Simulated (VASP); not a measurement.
## CSO under changes of volume

One of the cells (25.860 Å³/atom); the others are scaled copies at fixed shape and fractional positions:

```
CELL_PARAMETERS angstrom
3.31580 1.91438 2.03692
-3.31580 1.91438 2.03692
0.00000 -3.82876 2.03692
ATOMIC_POSITIONS crystal
S 0.54100 0.54100 0.54100
O 0.99149 0.99149 0.99149
C 0.79770 0.79770 0.79770
```

The cell comes from a database or a generator and needn't be the stable form of this composition.

```yaml
Program: VASP 6.6.1
Functional: PBEsol
Potentials_or_basis: VASP PAW PBE potentials, release 64 (S, O, C)
Cutoff: 520 eV
k_mesh: 7 × 7 × 7
Occupations: fermi-dirac, width 0.05 eV
Spin: no spin polarisation
```

| volume (Å³/atom) | energy over the lowest point (meV/atom) | pressure (GPa) | gap on the mesh (eV) | largest force (eV/Å) |
| --- | --- | --- | --- | --- |
| 23.831 | 15.49 | 3.9 | 5.06 | 2.454 |
| 24.338 | 5.33 | 2.3 | 5.01 | 1.509 |
| 24.845 | 0.00 | 0.9 | 4.96 | 0.627 |
| 25.860 | 2.09 | -1.6 | 4.87 | 0.968 |
| 26.367 | ? | ? | ? | ? |
| 26.874 | 18.64 | -3.7 | 4.77 | 2.363 |

**Question.** What does the run at 26.367 Å³/atom give?

**Answer.** Energy over the lowest point 8.73 meV/atom; pressure -2.7 GPa; gap on the mesh 4.82 eV; largest force 1.689 eV/Å.

Worked out: A Birch-Murnaghan fit of order 3 (a polynomial in V^(-2/3)) to the other rows has its minimum at 25.21 Å³/atom with B0 = V·E''(V) = 64 GPa and B' = 3.8 at fixed shape and positions, which overstates the stiffness. It gives 8.73 meV/atom at 26.367 Å³/atom, against the run's 8.73, and -dE/dV = -2.6 GPa, against -2.7. A straight line through the other rows of the gap, of slope -2.39 eV per unit of ln V, gives 4.82 eV, against the run's 4.82.

Energies are extrapolated to zero smearing.

Caveats: the standard files for N, O and F lose accuracy on very short bonds; the PAW data sets were made with another functional, which shifts forces and pressure a little; an odd mesh through Γ misses points on the zone boundary, where band edges often lie.

Time and hardware: 6 timed runs behind this (PBEsol equation of state; inputs of 3 atoms) needed 17 to 31 s of wall time each (median 18 s), on one MPI rank of Intel Xeon Platinum 8559C (Emerald Rapids). Launch command: `mpirun -np 1 vasp_std > vasp.out`. The hosts were shared with other jobs.
